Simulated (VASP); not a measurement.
# Si (P6_3/mmc) in VASP: notebook

The runs below take Si through single point, with PBE.

Program: VASP 6.6.1. These are calculated values, not measurements. Logs are shortened: lines on timing, memory, paths and dates and some standing lists are left out, and cuts for length are marked.

**1. The cell of the first run**

Symmetry: P6_3/mmc, No. 194, hexagonal system. Conventional cell: a = 4.005 Å, b = 4.005 Å, c = 5.856 Å, α = 90.00°, β = 90.00°, γ = 120.00°. Within 2.9 Å of Si (site symmetry 3m) lie 4 Si at 2.19 to 2.43 Å.

**2. Single point, PBE (strain +0.040 along x and y, -0.080 along z)**

Input file INCAR:

```
ALGO = Normal ; EDIFF = 1E-6
ENCUT = 500 ; GGA = PE
GGA_COMPAT = F ; ISIF = 2
ISMEAR = 0 ; LASPH = T
LCHARG = F ; LREAL = F
LWAVE = F ; NBANDS = 16
NELM = 120 ; PREC = Accurate
SIGMA = 0.05
```

Input file KPOINTS:

```
k-points
0
Gamma
  12 12 6
```

Input file POSCAR:

```
Si
1.0
    4.0053318651      0.0000000000      0.0000000000
   -2.0026659326      3.4687191457      0.0000000000
    0.0000000000      0.0000000000      5.8558208857
Si
4
Direct
    0.3333333333      0.6666666667      0.0629309399
    0.6666666667      0.3333333333      0.5629309399
    0.3333333333      0.6666666667      0.4370690601
    0.6666666667      0.3333333333      0.9370690601
```

Potentials or basis: VASP PAW PBE potentials, release 64 (Si).

Started as:

```console
$ cat potpaw_PBE.64/Si/POTCAR > POTCAR
$ mpirun -np 1 vasp_std > vasp.out
```

OUTCAR:

```text
EDIFF = 1E-6
   ENCUT = 500
   GGA = PE
   ISIF = 2
   ISMEAR = 0
   LASPH = T
   LREAL = F
   NELM = 120
   PREC = Accurate

 ion  position               nearest neighbor table
   1  0.333  0.667  0.063-   3 2.19   4 2.43   4 2.43   4 2.43
   2  0.667  0.333  0.563-   4 2.19   3 2.43   3 2.43   3 2.43
   3  0.333  0.667  0.437-   1 2.19   2 2.43   2 2.43   2 2.43
   4  0.667  0.333  0.937-   2 2.19   1 2.43   1 2.43   1 2.43

  LATTYP: Found a hexagonal cell.
 ALAT       =     4.0053318651
 C/A-ratio  =     1.4620064162

  Lattice vectors:

 A1 = (   4.0053318651,   0.0000000000,   0.0000000000)
 A2 = (  -2.0026659326,   3.4687191457,   0.0000000000)
 A3 = (   0.0000000000,   0.0000000000,   5.8558208857)

Analysis of symmetry for initial positions (statically):
=====================================================================
 Subroutine PRICEL returns:
 Original cell was already a primitive cell.

 Routine SETGRP: Setting up the symmetry group for a
 hexagonal supercell.

 Subroutine GETGRP returns: Found 24 space group operations
 (whereof 12 operations were pure point group operations)
 out of a pool of 24 trial point group operations.

The static configuration has the point symmetry D_3d.
 The point group associated with its full space group is D_6h.

Analysis of symmetry for dynamics (positions and initial velocities):
=====================================================================
 Subroutine PRICEL returns:
 Original cell was already a primitive cell.

 Routine SETGRP: Setting up the symmetry group for a
 hexagonal supercell.

 Subroutine GETGRP returns: Found 24 space group operations
 (whereof 12 operations were pure point group operations)
 out of a pool of 24 trial point group operations.

The dynamic configuration has the point symmetry D_3d.
 The point group associated with its full space group is D_6h.

 Subroutine INISYM returns: Found 24 space group operations
 (whereof 12 operations are pure point group operations),
 and found     1 'primitive' translations

----------------------------------------------------------------------------------------

                                     Primitive cell

  volume of cell :      81.3571

  direct lattice vectors                    reciprocal lattice vectors
     4.005331865  0.000000000  0.000000000     0.249667202  0.144145426  0.000000000
    -2.002665933  3.468719146  0.000000000     0.000000000  0.288290853  0.000000000
     0.000000000  0.000000000  5.855820886     0.000000000  0.000000000  0.170770251

  length of vectors
     4.005331865  4.005331865  5.855820886     0.288290853  0.288290853  0.170770251

  position of ions in fractional coordinates (direct lattice)
     0.333333333  0.666666667  0.062930940
     0.666666667  0.333333333  0.562930940
     0.333333333  0.666666667  0.437069060
     0.666666667  0.333333333  0.937069060

  ion indices of the primitive-cell ions
   primitive index   ion index
                 1           1
                 2           2
                 3           3
                 4           4

----------------------------------------------------------------------------------------

 KPOINTS: k-points

Automatic generation of k-mesh.
 Grid dimensions read from file:
 generate k-points for:   12   12    6

 Generating k-lattice:

  Cartesian coordinates                     Fractional coordinates (reciprocal lattice)
     0.020805600  0.012012119  0.000000000     0.083333333 -0.000000000  0.000000000
     0.000000000  0.024024238  0.000000000     0.000000000  0.083333333  0.000000000
     0.000000000  0.000000000  0.028461708     0.000000000  0.000000000  0.166666667

  Length of vectors
     0.024024238  0.024024238  0.028461708

  Shift w.r.t. Gamma in fractional coordinates (k-lattice)
     0.000000000  0.000000000  0.000000000

 Subroutine IBZKPT returns following result:
 ===========================================

 Found     76 irreducible k-points:

 Following reciprocal coordinates:
            Coordinates               Weight
  0.000000  0.000000  0.000000      1.000000
  0.083333  0.000000  0.000000      6.000000
  0.166667  0.000000  0.000000      6.000000
  0.250000  0.000000  0.000000      6.000000
  0.333333  0.000000  0.000000      6.000000
  0.416667  0.000000  0.000000      6.000000
[... 16 lines left out ...]
  0.250000  0.000000  0.166667     12.000000
  0.333333  0.000000  0.166667     12.000000
 [... further k-points ...]
   k-points           NKPTS =     76   k-points in BZ     NKDIM =     76   number of bands    NBANDS=     16
   number of dos      NEDOS =    301   number of ions     NIONS =      4
   total plane-waves  NPLWV =  43200
   dimension x,y,z NGX =    30 NGY =   30 NGZ =   48
   dimension x,y,z NGXF=    60 NGYF=   60 NGZF=   96
   ions per type =               4
   NGX,Y,Z   is equivalent  to a cutoff of  12.45, 12.45, 13.63 a.u.
   NGXF,Y,Z  is equivalent  to a cutoff of  24.90, 24.90, 27.25 a.u.
 SYSTEM =  unknown system
   PREC   = accura    normal or accurate (medium, high low for compatibility)
   ISTART =      0    job   : 0-new  1-cont  2-samecut
   ICHARG =      2    charge: 1-file 2-atom 10-const
   ISPIN  =      1    spin polarized calculation?
   LNONCOLLINEAR =      F non collinear calculations
   LSORBIT =      F    spin-orbit coupling
   LASPH  =      T    aspherical Exc in radial PAW
   ENCUT  =  500.0 eV  36.75 Ry    6.06 a.u.   7.30  7.30 10.68*2*pi/ulx,y,z
   NELM   =    120;   NELMIN=  2; NELMDL= -5     # of ELM steps
   EDIFF  = 0.1E-05   stopping-criterion for ELM
   LREAL  =      F    real-space projection
   EDIFFG = 0.1E-04   stopping-criterion for IOM
   NSW    =      0    number of steps for IOM
   IBRION =     -1    ionic relax: 0-MD 1-quasi-New 2-CG
   NFREE  =      0    steps in history (QN), initial steepest desc. (CG)
   ISIF   =      2    stress and relaxation
   ISYM   =      2    0-nonsym 1-usesym 2-fastsym
   POTIM  = 0.5000    time-step for ionic-motion
   TEBEG  =    0.0;   TEEND  =   0.0 temperature during run
   PSTRESS=    0.0 pullay stress
   NELECT =      16.0000    total number of electrons
   NUPDOWN=      -1.0000    fix difference up-down
   EMIN   =  10.00;   EMAX   =-10.00  energy-range for DOS
   EFERMI =   0.00;   METHOD = LEGACY
   ISMEAR =     0;   SIGMA  =   0.05  broadening in eV -4-tet -1-fermi 0-gaus
   EFERMI_NEDOS =   21; number of points for ismear=-14 and -15
   IALGO  =     38    algorithm
   IMIX   =      4    mixing-type and parameters
     AMIX     =   0.40;   BMIX     =  1.00
     AMIX_MAG =   1.60;   BMIX_MAG =  1.00
  volume/ion in A,a.u.               =      20.34       137.26
  Fermi-wavevector in a.u.,A,eV,Ry     =   0.952028  1.799072 12.331738  0.906357
  Thomas-Fermi vector in A             =   2.080553
   LORBIT       =      0    0 simple, 1 ext, 2 COOP (PROOUT), +10 PAW based schemes
   GGA     = PE    functional components
   LHFCALC =     F    Hartree Fock is set to
   AEXX    =    0.0000 exact exchange contribution
   IVDW    =     0    specifies the selected vdW correction
   LEPSILON=     F    determine dielectric tensor
   LRPA    =     F    only Hartree local field effects (RPA)
 non-spin polarized calculation
 Gauss-broadening in eV      SIGMA  =   0.05
  energy-cutoff  :      500.00
  volume of cell :       81.36
 maximum number of plane-waves:      2110
 NGX is ok and might be reduce to    30
   NGX = 15   NGY = 15   NGZ = 21

 number of electron      15.9999999 magnetization

 Free energy of the ion-electron system (eV)
  ---------------------------------------------------
  ext. energy  EPLUGINS =         0.00000000
  ---------------------------------------------------
  free energy    TOTEN  =       -21.03481263 eV

  energy without entropy =      -21.03449943  energy(sigma->0) =      -21.03465603

 E-fermi :   5.8821     XC(G=0):  -9.3280

 val. band max:        5.8335446332   @ k =   0.5000   0.0000   0.0000
 cond. band min:       5.9139314790   @ k =   0.4167   0.0000   0.0000
 fundamental gap:      0.0803868458
 Fermi energy:         5.8820567679

 k-point     1 :       0.0000    0.0000    0.0000
  band No.  band energies     occupation
      1      -6.2520      2.00000
      2      -3.0671      2.00000
      3      -1.4814      2.00000
      4       3.7832      2.00000
      5       3.7832      2.00000
      6       5.5718      2.00000
[... 8 lines left out ...]
     15      10.6026      0.00000
     16      11.2364      0.00000

 k-point     2 :       0.0833    0.0000    0.0000
  band No.  band energies     occupation
      1      -6.1808      2.00000
      2      -2.9930      2.00000
      3      -1.4659      2.00000
      4       3.1320      2.00000
      5       3.6428      2.00000
      6       5.3506      2.00000
[... 8 lines left out ...]
     15      10.6848      0.00000
     16      10.8900      0.00000

 k-point     3 :       0.1667    0.0000    0.0000
  band No.  band energies     occupation
      1      -5.9694      2.00000
      2      -2.7724      2.00000
      3      -1.4533      2.00000
      4       2.1180      2.00000
      5       3.3237      2.00000
      6       4.2727      2.00000
[... 8 lines left out ...]
     15      11.0580      0.00000
     16      11.2316      0.00000

 k-point     4 :       0.2500    0.0000    0.0000
  band No.  band energies     occupation
      1      -5.6260      2.00000
      2      -2.4118      2.00000
      3      -1.5658      2.00000
      4       1.3227      2.00000
      5       2.9797      2.00000
      6       3.0761      2.00000
[... 8 lines left out ...]
     15      11.3574      0.00000
     16      12.2808      0.00000
[... 324 lines left out ...]
 k-point    22 :       0.1667    0.0000    0.1667
  band No.  band energies     occupation
      1      -5.8606      2.00000
      2      -3.4040      2.00000
      3      -0.7000      2.00000
      4       2.2778      2.00000
      5       3.4180      2.00000
      6       3.5798      2.00000
[... 8 lines left out ...]
     15      10.8860      0.00000
     16      11.4034      0.00000

 k-point    23 :       0.2500    0.0000    0.1667
  band No.  band energies     occupation
      1      -5.5184      2.00000
      2      -3.0922      2.00000
      3      -0.8741      2.00000
      4       1.5893      2.00000
      5       2.4882      2.00000
      6       3.0753      2.00000
[... 8 lines left out ...]
     15      11.5562      0.00000
     16      11.9883      0.00000

 k-point    24 :       0.3333    0.0000    0.1667
  band No.  band energies     occupation
      1      -5.0662      2.00000
      2      -2.7524      2.00000
      3      -1.2891      2.00000
      4       1.3451      2.00000
      5       1.4995      2.00000
      6       2.7946      2.00000
[... 8 lines left out ...]
     15      12.3601      0.00000
     16      12.8416      0.00000

 [... further k-points ...]

------------------------ aborting loop because EDIFF is reached ----------------------------------------

  FORCE on cell =-STRESS in cart. coord.  units (eV):
  Direction    XX          YY          ZZ          XY          YZ          ZX
  --------------------------------------------------------------------------------------
  -------------------------------------------------------------------------------------
  Total       -3.9452249     -3.9452249     11.9437095      0.0000000      0.0000000      0.0000000
  in kB      -77.6939002    -77.6939002    235.2092452      0.0000000      0.0000000      0.0000000
  external PRESSURE =      26.6071483 kB  Pullay stress =       0.0000000 kB

 VOLUME and BASIS-vectors are now :
 -----------------------------------------------------------------------------
  energy-cutoff  :      500.00
  volume of cell :       81.36
      direct lattice vectors                 reciprocal lattice vectors
     4.005331865  0.000000000  0.000000000     0.249667202  0.144145426  0.000000000
    -2.002665933  3.468719146  0.000000000     0.000000000  0.288290853  0.000000000
     0.000000000  0.000000000  5.855820886     0.000000000  0.000000000  0.170770251

 POSITION                                       TOTAL-FORCE (eV/Angst)
 -----------------------------------------------------------------------------------
     -0.00000      2.31248      0.36851        -0.000000      0.000000     -1.825723
      2.00267      1.15624      3.29642         0.000000     -0.000000     -1.825723
     -0.00000      2.31248      2.55940        -0.000000      0.000000      1.825723
      2.00267      1.15624      5.48731         0.000000     -0.000000      1.825723
 -----------------------------------------------------------------------------------
    total drift:                               -0.000000      0.000000     -0.000000

  FREE ENERGIE OF THE ION-ELECTRON SYSTEM (eV)
  ---------------------------------------------------
  free  energy   TOTEN  =       -21.0348126299 eV

  energy  without entropy=      -21.0344994283  energy(sigma->0) =      -21.03465603
```

It took 95 s on 1 thread of Intel Xeon Platinum 8488C (Sapphire Rapids), shared host; peak memory 0.22 GiB.

Results:

```
Free energy            : -21.0348 eV
Pressure               : 2.7 GPa
Largest force          : 1.826 eV/Å
Band gap on the k mesh : zero (band 8 reaches 6.04 eV, above the bottom of band 9 at 5.77 eV)
```

Forces in eV/Å, atoms in the order of the input:
```
Si   0.000  0.000 -1.826
Si   0.000  0.000 -1.826
Si   0.000  0.000  1.826
Si   0.000  0.000  1.826
```

Stress tensor (GPa, compression positive):
```
-7.77  0.00  0.00
 0.00 -7.77  0.00
 0.00  0.00 23.52
```

Caveat: the cell differs from its parent crystal (strain +0.040 along x and y, -0.080 along z); forces of over 1 eV/Å act on the atoms, so gaps and moduli don't describe the material at rest.

**3. Single point, PBE (strain +0.000 along x and y, +0.040 along z)**

Input file INCAR:

```
SYSTEM = Si
ALGO = Normal ; EDIFF = 1E-6
ENCUT = 500 ; GGA = PE
GGA_COMPAT = .FALSE. ; ISIF = 2
ISMEAR = 0 ; LASPH = .TRUE.
LCHARG = .TRUE. ; LELF = .TRUE.
LREAL = .FALSE. ; LVHAR = .TRUE.
LWAVE = .FALSE. ; NBANDS = 16
NELM = 120 ; PREC = Accurate
SIGMA = 0.05
```

Input file KPOINTS:

```
k-points
0
G
  12 12 6
  0 0 0
```

Input file POSCAR:

```
Si
1.0
    3.8512806395      0.0000000000      0.0000000000
   -1.9256403198      3.3353068709      0.0000000000
    0.0000000000      0.0000000000      6.6196236100
Si
4
Direct
    0.3333333333      0.6666666667      0.0629309399
    0.6666666667      0.3333333333      0.5629309399
    0.3333333333      0.6666666667      0.4370690601
    0.6666666667      0.3333333333      0.9370690601
```

Potentials or basis: VASP PAW PBE potentials, release 64 (Si).

Started as:

```console
$ cat potpaw_PBE.64/Si/POTCAR > POTCAR
$ mpirun -np 1 vasp_std > vasp.out
```

Run time: 64 s. Hardware: 1 thread of Intel Xeon Platinum 8488C (Sapphire Rapids), shared host; peak memory 0.21 GiB.

Results (log left out):

| Property | Result |
| --- | --- |
| Free energy | -21.5693 eV |
| Pressure | -3.1 GPa |
| Largest force | 0.261 eV/Å |
| Band gap on the k mesh | 0.63 eV, indirect (least direct gap 1.30 eV) |

Forces in eV/Å, atoms in the order of the input:
```
Si   0.000  0.000  0.261
Si   0.000  0.000  0.261
Si   0.000  0.000 -0.261
Si   0.000  0.000 -0.261
```

Stress tensor (GPa, compression positive):
```
-0.71  0.00  0.00
 0.00 -0.71  0.00
 0.00  0.00 -7.88
```

Levels at points of the mesh, in eV from the valence-band top:
```
           k point  band 5  band 6  band 7  band 8  band 9  band 10  band 11  band 12
(0.00, 0.00, 0.00)   -1.24   -0.37    0.00    0.00    1.30     1.55     2.25     2.25
(0.50, 0.00, 0.00)   -4.33   -2.76   -2.71   -1.43    0.68     2.21     2.96     3.34
(0.00, 0.00, 0.50)   -0.74   -0.74   -0.74   -0.74    1.96     1.96     3.10     3.10
(0.50, 0.00, 0.50)   -2.43   -2.43   -2.22   -2.22    0.87     0.87     1.69     1.69
```

Caveat: the cell differs from its parent crystal (strain +0.000 along x and y, +0.040 along z). A k mesh can miss the band edges.

**4. Single point, PBE (strain +0.040 along x and y, -0.040 along z)**

Input file INCAR:

```
PREC = Accurate ; ENCUT = 500
EDIFF = 1E-6 ; ISMEAR = 0
SIGMA = 0.05 ; LREAL = False
LASPH = True ; NELM = 120
ALGO = Normal ; ISIF = 2
LWAVE = False ; LCHARG = True
GGA = PE ; LELF = True
LVHAR = True ; NBANDS = 16
GGA_COMPAT = False
```

Input file KPOINTS:

```
regular mesh
0
Gamma
  12 12 6
```

Input file POSCAR:

```
Si
1.0
    4.0053318651      0.0000000000      0.0000000000
   -2.0026659326      3.4687191457      0.0000000000
    0.0000000000      0.0000000000      6.1104217938
Si
4
Direct
    0.3333333333      0.6666666667      0.0629309399
    0.6666666667      0.3333333333      0.5629309399
    0.3333333333      0.6666666667      0.4370690601
    0.6666666667      0.3333333333      0.9370690601
```

Started as:

```console
$ cat potpaw_PBE.64/Si/POTCAR > POTCAR
$ mpirun -np 1 vasp_std > vasp.out
```

Run time: 84 s. Hardware: 1 thread of Intel Xeon Platinum 8488C (Sapphire Rapids), shared host; peak memory 0.22 GiB.

The run converged. Its results:

| Item | Value |
| --- | --- |
| Free energy | -21.3882 eV |
| Pressure | -2.3 GPa |
| Largest force | 0.897 eV/Å |

Forces in eV/Å, atoms in the order of the input:
```
Si   0.000  0.000 -0.897
Si   0.000  0.000 -0.897
Si   0.000  0.000  0.897
Si   0.000  0.000  0.897
```

Stress tensor (GPa, compression positive):
```
-8.00  0.00  0.00
 0.00 -8.00  0.00
 0.00  0.00  9.23
```

Levels at points of the mesh, in eV from the Fermi level:
```tsv
k point	band 4	band 5	band 6	band 7	band 8	band 9	band 10	band 11	band 12	band 13
(0.00, 0.00, 0.00)	-1.91	-1.91	-0.38	-0.02	-0.02	0.00	1.52	1.52	2.49	3.60
(0.50, 0.00, 0.00)	-5.55	-4.62	-3.24	-3.01	-1.27	0.12	2.31	2.72	3.14	5.40
(0.00, 0.00, 0.50)	-3.91	-1.22	-1.22	-1.22	-1.22	1.02	1.02	2.69	2.69	2.69
(0.50, 0.00, 0.50)	-7.07	-2.50	-2.50	-2.19	-2.19	0.83	0.83	2.03	2.03	5.53
```

Caveat: the cell differs from its parent crystal (strain +0.040 along x and y, -0.040 along z).

**5. Overview**

| cell | gap on the mesh (eV) | pressure (GPa) | largest force (eV/Å) |
| --- | --- | --- | --- |
| a = 4.005, b = 4.005, c = 5.856 Å, angles 90.0, 90.0, 120.0°, 4 atoms | none | 2.7 | 1.83 |
| a = 3.851, b = 3.851, c = 6.620 Å, angles 90.0, 90.0, 120.0°, 4 atoms | 0.63 | -3.1 | 0.26 |
| a = 4.005, b = 4.005, c = 6.110 Å, angles 90.0, 90.0, 120.0°, 4 atoms | - | -2.3 | 0.90 |

Alike in all rows: task single point; level PBE; potentials or basis VASP PAW PBE potentials, release 64 (Si); no spin polarisation; k mesh 12 × 12 × 6; cutoff (eV) 500; smearing gaussian 0.05 eV.

Caveats: forces of over 1 eV/Å act on the atoms, so gaps and moduli don't describe the material at rest (some runs).

Absolute energies hang on the potentials; compare differences alone.
